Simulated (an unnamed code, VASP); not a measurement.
# Cross-check of Cu2O between VASP and the unnamed code, part 3 of 3

Wanted: the spread between two codes on one cell, functional and k mesh.  The cell is taken from a series of runs on this material, whose earlier steps may have relaxed or scaled it; both programs get it as it stands.

VASP 6.6.1 and the unnamed code.

So far: The structure; VASP: zone-centre phonons, PBEsol.

**3. The unnamed code: zone-centre phonons, PBEsol**

Level of this step: the unnamed code beside VASP: Kohn-Sham DFT, plane waves, PBEsol (unnamed code).

The unnamed code runs on its default PAW (the set named soft_2) files.

The same cell, functional and mesh now go to the unnamed code, which takes its cutoff from its data sets.

File input.yaml:

```yaml
crystal:
  lattice:
    - [4.26, 0.0, 0.0]
    - [0.0, 4.26, 0.0]
    - [0.0, 0.0, 4.26]
  atoms:
    - { symbol: Cu, position: [0.25, 0.25, 0.25] }
    - { symbol: Cu, position: [0.25, 0.75, 0.75] }
    - { symbol: Cu, position: [0.75, 0.75, 0.25] }
    - { symbol: Cu, position: [0.75, 0.25, 0.75] }
    - { symbol: O, position: [0.0, 0.0, 0.0] }
    - { symbol: O, position: [0.5, 0.5, 0.5] }
hamiltonian:
  xc: pbesol
  pseudopotentials: { kind: paw }
kpoints:
  mp_grid: { grid: [6, 6, 6] }
scf:
  occupations: { method: fixed }
phonons:
  method: dfpt
  qpoints: [[0, 0, 0]]
  dielectric: true
  rigid_motions: translations
```

Launch:

```bash
$ dft run input.yaml --threads 4 --pin off --max-ram 9216MiB --backend cpu --events-out ev --progress --plain --runs-dir out
```

Numbers of over 12 decimals in the logs are rounded to 6 here.

Log:

```text
Engine: dft, x86_64-unknown-linux-gnu
Pseudopotentials: kind: paw
Pseudopotential: Cu, paw, valence charge 19, recommended cutoff 420 eV (normal), Cu.paw
Pseudopotential: O, paw, valence charge 6, recommended cutoff 420 eV (normal), O.paw
Functional definition: PBEsol
  exchange = pbesol_x
  correlation = pbesol_c
Crystal: 6 atoms, lattice volume = 77.309 Å³
Basis set: ecut = 420 eV, 1503 PW (Γ), exchange–correlation on 60×60×60 points (8 copies of the dense FFT grid, shifted against one another)
Bands: 53, of which v1, the nominal top of the filled ones, is band 44 counted from 1 (43 counted from 0)
Symmetry: 48 space group operations
k-points: 68 of 216 (irreducible under 2 space group operations, time reversal used)
Non-local potential: Cu, projectors of the file, l = 0: 3, l = 1: 2, l = 2: 3, l = 3: 1
Non-local potential: O, projectors of the file, l = 0: 2, l = 1: 2, l = 2: 1
PAW form: soft (Blöchl's): semilocal exchange-correlation on the pseudo side does not see the compensation charge
PAW frozen core: Cu, regenerated for the run's functional, and the local potential with it (the file was generated under x = pbe(κ = 0.804, μ = 0.219515), c = pbe(β = 0.066725))
PAW frozen core: O, regenerated for the run's functional, and the local potential with it (the file was generated under x = pbe(κ = 0.804, μ = 0.219515), c = pbe(β = 0.066725))
PAW one-centre angular grid: Cu, 590 points (default); XC on 64 Gauss nodes
PAW one-centre angular grid: O, 110 points (default); XC on 64 Gauss nodes
Initial density: superposition of atomic densities (neutral atoms: chi_scale 0, normalization atom), corrected by the library's trained network
Initial wavefunctions: pseudopotential atomic-orbital guess
Functional: x = pbesol(κ = 0.804, μ = 0.123457), c = pbesol(β = 0.046)
SCF iter   1: F=—  HF=-27473.971347 eV  |F-HF|=—  |Δ(HF+E_count)|=         —  Δρ=1.99e-2  dr2=2.01e-1  ethr=1.77e-3  ⟨swp⟩=4.8  Hψ=11628  notcnv=0  defer=444
preconditioner: auto → Resta (q_TF=auto, 2.788 Å⁻¹)  ε∞=11.2  [insulator: Δε(μ)=0.493 eV  Ē_g=9.886 eV  n_scr=26 (ndim 8)  ℏωp=31.6 eV  f_vac=0.023  ε∞_Penn≈11.2]
SCF iter   2: F=—  HF=-27473.938447 eV  |F-HF|=—  |Δ(HF+E_count)|=   3.29e-2  Δρ=9.75e-3  dr2=3.80e-2  ethr=2.28e-4  ⟨swp⟩=2.2  Hψ=6099  notcnv=0  defer=457
SCF iter   3: F=—  HF=-27473.924423 eV  |F-HF|=—  |Δ(HF+E_count)|=   1.40e-2  Δρ=3.98e-3  dr2=8.28e-3  ethr=4.32e-5  ⟨swp⟩=2.6  Hψ=5864  notcnv=0  defer=459
SCF iter   4: F=—  HF=-27473.923105 eV  |F-HF|=—  |Δ(HF+E_count)|=   1.32e-3  Δρ=1.36e-3  dr2=1.26e-3  ethr=9.41e-6  ⟨swp⟩=2.5  Hψ=4684  notcnv=0  defer=466
SCF iter   5: F=—  HF=-27473.922916 eV  |F-HF|=—  |Δ(HF+E_count)|=   1.88e-4  Δρ=3.80e-4  dr2=6.68e-5  ethr=1.43e-6  ⟨swp⟩=2.2  Hψ=4595  notcnv=0  defer=252
SCF iter   6: F=—  HF=-27473.922949 eV  |F-HF|=—  |Δ(HF+E_count)|=   3.25e-5  Δρ=7.55e-5  dr2=3.97e-6  ethr=7.59e-8  ⟨swp⟩=2.1  Hψ=5119  notcnv=0  defer=216
SCF iter   7: F=—  HF=-27473.922946 eV  |F-HF|=—  |Δ(HF+E_count)|=   3.30e-6  Δρ=3.77e-5  dr2=8.97e-7  ethr=4.51e-9  ⟨swp⟩=1.5  Hψ=4257  notcnv=0  defer=216
SCF iter   8: F=—  HF=-27473.922946 eV  |F-HF|=—  |Δ(HF+E_count)|=   2.69e-9  Δρ=2.71e-6  dr2=4.73e-9  ethr=1.02e-9  ⟨swp⟩=2.1  Hψ=4888  notcnv=0  defer=216
SCF iter   9: F=—  HF=-27473.922946 eV  |F-HF|=—  |Δ(HF+E_count)|=   3.40e-9  Δρ=6.56e-7  dr2=2.54e-10  ethr=5.38e-12  ⟨swp⟩=2.1  Hψ=5178  notcnv=0  defer=216
SCF iter  10: F=-27473.922946 eV  HF=-27473.922946 eV  |F-HF|=1.82e-11  |Δ(HF+E_count)|=  1.02e-10  Δρ=1.54e-7  dr2=1.79e-11  ethr=1.00e-12  ⟨swp⟩=10.7  Hψ=19523  notcnv=0
SCF 1 converged in 10 iterations: F = -27473.922946 eV  dr2 = 1.79e-11
  greatest PAW one-centre occupation: 1.000 electrons in one spin orbital (limit 2), on the Cu atom at site 3 (counted from 0), in its partial waves of l = 0
DFPT response loops at Γ: preconditioner auto → Resta (q_TF=auto, 2.788 Å⁻¹)  ε∞=11.0 (no band partly filled); β = 1.00, the filter's whole step (`scf.mixing.beta` (0.50) is not read by the response loops at its default; to damp them type it under 1.00, their step now; it binds the ground state too); Broyden in place of MSR1
── the response to a field inside a basis, on 10×10×10 k-points: an SCF that follows is theirs, and a resumed run solves both again ──
Bands: 45, of which v1, the nominal top of the filled ones, is band 44 counted from 1 (43 counted from 0)
k-points: 35
Initial density: handed on by an earlier stage of this run
Initial wavefunctions: pseudopotential atomic-orbital guess (no wavefunctions were taken with the density)
Eigensolver: Dense (35 Hₖ)
SCF iter   1: F=—  HF=-27473.838152 eV  |F-HF|=—  |Δ(HF+E_count)|=         —  Δρ=3.87e-4  dr2=2.77e-5  ethr=1.00e-1
preconditioner: auto → Resta (q_TF=auto, 2.788 Å⁻¹)  ε∞=29.0  [insulator: Δε(μ)=0.525 eV  Ē_g=5.968 eV  n_scr=26 (ndim 8)  ℏωp=31.6 eV  f_vac=0.018  ε∞_Penn≈29.0]
SCF iter   2: F=—  HF=-27473.838158 eV  |F-HF|=—  |Δ(HF+E_count)|=   5.98e-6  Δρ=3.22e-4  dr2=4.37e-5  ethr=3.15e-8
SCF iter   3: F=—  HF=-27473.838158 eV  |F-HF|=—  |Δ(HF+E_count)|=   1.43e-7  Δρ=1.49e-4  dr2=6.66e-6  ethr=3.15e-8
SCF iter   4: F=—  HF=-27473.838155 eV  |F-HF|=—  |Δ(HF+E_count)|=   2.64e-6  Δρ=3.31e-5  dr2=5.37e-7  ethr=7.57e-9
SCF iter   5: F=—  HF=-27473.838155 eV  |F-HF|=—  |Δ(HF+E_count)|=   6.83e-8  Δρ=2.15e-5  dr2=2.94e-7  ethr=6.10e-10
SCF iter   6: F=-27473.838155 eV  HF=-27473.838155 eV  |F-HF|=4.39e-8  |Δ(HF+E_count)|=   7.35e-8  Δρ=8.74e-6  dr2=5.18e-8  ethr=3.34e-10
SCF 1 converged in 6 iterations: F = -27473.838155 eV  dr2 = 5.18e-8
DFPT response loops at Γ: preconditioner auto → Resta (q_TF=auto, 2.788 Å⁻¹)  ε∞=10.7 (no band partly filled); β = 1.00, the filter's whole step (`scf.mixing.beta` (0.50) is not read by the response loops at its default; to damp them type it under 1.00, their step now; it binds the ground state too); Broyden in place of MSR1
WARN: field response: ε∞ stands inside a basis, on 10×10×10 points; the force constants stand on the 6×6×6 k-mesh, whose period is 8.48 times the interband length at k = (0.0000, 0.0000, 0.0000), direct gap 0.498 eV, under 14: take them and everything formed from them as unconverged, and compare with a denser kpoints.mp_grid
SCF converged after 10 iterations
Free energy (F): -27473.922946 eV
Harris-Foulkes:  -27473.922946 eV  (|F-HF|=1.82e-11)
Internal energy: -27473.922946 eV  (E = F + TS)
E sigma→0 (E₀):  -27473.922946 eV
Fermi energy:    10.827861 eV
--- Per-component energies (eV) ---
  E_band       = -1839.513925
  E_kinetic    = 1543.121987
  E_local      = -19733.125000  (includes V_loc(G=0)·N_el)
  E_nonlocal   = 1684.263667
  E_hartree    = 8599.095057
  E_xc         = -493.694662
  E_vxc        = -637.856973  (∫ρ·V_xc dr)
  E_paw        = -6824.226176  (= ΣΔE_a)
  E_vpaw       = -1894.113923  (= ΣTr[D̂ρ^β])
  E_aug_tail   = 0.005945  (compensation charges beyond the density's cutoff)
  E_ewald      = -12250.259150
  E_core_change = 0.895385  (= ΣΔE_core)
  E_smearing   = -0.000000  (= −TS)
  E_closure    = -0.000000  (closes the sum)
  Σ components = -27473.922946   (vs F -27473.922946, Δ=0.00e0)
--- Band table (eV; the first three rows and the last of 68) ---
  k-point 0: bands = [... 40 lower, 9.2791, 10.8279, 10.8279, 10.8279, 11.3260, 11.9741, 11.9741, 18.6934, ... 5 higher]
  k-point 1: bands = [... 40 lower, 9.2546, 9.9458, 10.7586, 10.7586, 11.5667, 12.4173, 12.9152, 18.2152, ... 5 higher]
  k-point 2: bands = [... 40 lower, 9.4251, 9.4251, 10.5722, 10.5722, 12.2211, 13.5042, 13.5325, 16.7699, ... 5 higher]
  k-point 67: bands = [... 40 lower, 9.8201, 10.2609, 10.2609, 10.2609, 13.1956, 13.1956, 13.1956, 15.6679, ... 5 higher]
--- Phonons (Γ-DFPT): 2 representative perturbations + reference, on 68 of 216 k-points (Σ response iterations 8) ---
  k mesh reduced under 2 symmetry operations, with k and −k counted as one. Each operation leaves every solved perturbation unchanged. A smaller set is not considered because the run solves the response to a homogeneous field
  ASR residual: 4.150e-5 → 0.000e0 eV/Å²; symmetrization residual: 1.468e-6 eV/Å²
  ASR residual per site (eV/Å²): 1.61e-5 1.61e-5 1.61e-5 1.61e-5 4.15e-5 4.15e-5
  Γ frequencies (cm⁻¹): 0.00 0.00 0.00 70.67 70.67 70.67 81.61 81.61 148.85 148.85 148.85 342.45 509.59 509.59 509.59 623.05 623.05 623.05
  ε∞ (high-frequency dielectric tensor):
        9.440270     0.000000     0.000000
        0.000000     9.440270     0.000000
        0.000000     0.000000     9.440270
  ε⁰ (static dielectric tensor: ions relaxed, cell fixed):
       10.295091    -0.000000     0.000000
       -0.000000    10.295091     0.000000
        0.000000     0.000000    10.295091
  ε⁰ − ε∞ (ionic part):
        0.854821    -0.000000     0.000000
       -0.000000     0.854821     0.000000
        0.000000     0.000000     0.854821
  softest optical mode at Γ: 70.67 cm⁻¹; the repairs (sum rule, projections) moved no ω² at Γ by more than (1.07 cm⁻¹)²
  Born effective charges Z* (e; rows j = field, columns β = displacement):
    site 0:
         0.82145    0.40449    0.40449
         0.40449    0.82145    0.40449
         0.40449    0.40449    0.82145
    site 1:
         0.82145   -0.40449   -0.40449
        -0.40449    0.82145    0.40449
        -0.40449    0.40449    0.82145
    site 2:
         0.82145    0.40449   -0.40449
         0.40449    0.82145   -0.40449
        -0.40449   -0.40449    0.82145
    site 3:
         0.82145   -0.40449    0.40449
        -0.40449    0.82145   -0.40449
         0.40449   -0.40449    0.82145
    site 4:
        -1.64291   -0.00000    0.00000
         0.00000   -1.64291   -0.00000
        -0.00000    0.00000   -1.64291
    site 5:
[...]
Z* charge neutrality: 4.232e-4 e pre-enforcement
  solved inside a basis spanned on kpoints, on 10×10×10 k-points transformed towards the longest dipole: ε∞ is read to err by 3.1e-2, Z* by 2.0e-2 e (field_mesh: kpoints solves on kpoints); Z* is corrected for what the basis lacks
  optical modes at Γ without the LO–TO term, one row a degenerate level:
      ω (cm⁻¹)  modes    IR ((D/Å)²/amu)
[...]
optical modes at Γ + LO–TO along q̂ = [1.0000, 0.0000, 0.0000]:
      ω (cm⁻¹)  modes    IR ((D/Å)²/amu)
[...]
optical modes at Γ + LO–TO along q̂ = [0.0000, 1.0000, 0.0000]:
      ω (cm⁻¹)  modes    IR ((D/Å)²/amu)
[...]
optical modes at Γ + LO–TO along q̂ = [0.0000, 0.0000, 1.0000]:
      ω (cm⁻¹)  modes    IR ((D/Å)²/amu)
         70.67      3             0.0000
         81.61      2             0.0000
        148.85      2             0.3376
        150.39      1             0.1467
        342.45      1             0.0000
        509.59      3             0.0000
        623.05      2            18.1415
        644.00      1             9.0928
--- Phonons (arbitrary-q DFPT): 1 explicit q-point ---
  q = [0, 0, 0] (of the zone-centre solve; hermiticity 1.46e-7, symmetrization 2.10e-8): -0.00 0.00 0.00 70.67 70.67 70.67 81.61 81.61 148.85 148.85 148.85 342.45 509.59 509.59 509.59 623.05 623.05 623.05
  sum rule: each row above includes the acoustic sum rule's correction from the zone centre's row sums; it moved no ω² by more than (0.84 cm⁻¹)²
```

It took 40 s on 4 threads of Intel Xeon Platinum 8488C (Sapphire Rapids), shared host; peak memory 1.5 GiB.

The column dr2 measures how far the density is from self-consistency, as an energy; F and HF (Harris–Foulkes) agree once it is small.

**4. Differences**

Known differences besides the PAW data sets themselves: fixed occupations in the unnamed code, narrow Gaussian smearing in VASP; VASP's response is taken on the typed mesh, the unnamed code refines its own for the field response alone; the data sets hold 88 valence electrons in the unnamed code (default PAW (the set named soft_2) files) and 56 in VASP; the cutoff is 420 eV in the unnamed code and 520 eV in VASP; the unnamed code makes its cores anew for this functional, VASP keeps those of its PBE data sets. Total energies have different zeros and are not compared.

Both answers:

```
                                     quantity  unnamed  VASP  difference
                                        ε∞ xx    9.44   9.94     -5.00 %
                                        ε∞ yy    9.44   9.94     -5.00 %
                                        ε∞ zz    9.44   9.94     -5.00 %
Born charge of Cu1 (mean of the diagonal) (e)    0.82   0.86       -0.04
 Born charge of O5 (mean of the diagonal) (e)   -1.64  -1.71       +0.07
                           mode 4 to 6 (cm⁻¹)    70.7   72.0     -1.80 %
                           mode 7 to 8 (cm⁻¹)    81.6   83.4     -2.14 %
                          mode 9 to 11 (cm⁻¹)   148.8  148.3     +0.35 %
                               mode 12 (cm⁻¹)   342.4  349.8     -2.11 %
                         mode 13 to 15 (cm⁻¹)   509.6  516.4     -1.32 %
                         mode 16 to 18 (cm⁻¹)   623.0  632.3     -1.47 %
```

**5. Results**

- difference in mode 7 to 8 (zone-centre phonons, PBEsol): -2.1 %
- difference in ε∞ xx (zone-centre phonons, PBEsol): -5.0 %

**Reading.** The difference in mode 7 to 8 is -2.1 % (zone-centre phonons, PBEsol), within the 3 % picked in this series as the mark of a large difference. Among the rows given in per cent, the largest difference of the zone-centre phonons, PBEsol pair is in ε∞ xx, -5.0 %; the dielectric tensor converges slowly with the mesh, which the unnamed code refines and VASP takes as typed. How closely two codes agree says nothing of how well the functional describes the real material.

[Lines on the potential files, build, host, timing and source positions are cut from VASP's logs without a mark.]

[Logs are printed without paths, hosts, clocks, repeated set-up lines and the standing remarks that a program may print on its own settings, such as how far it seeks lower states.]

[Hosts, paths, dates, database ids (printed as entryN), source tags and the programs' standing remarks are cut or masked in the printed files.]
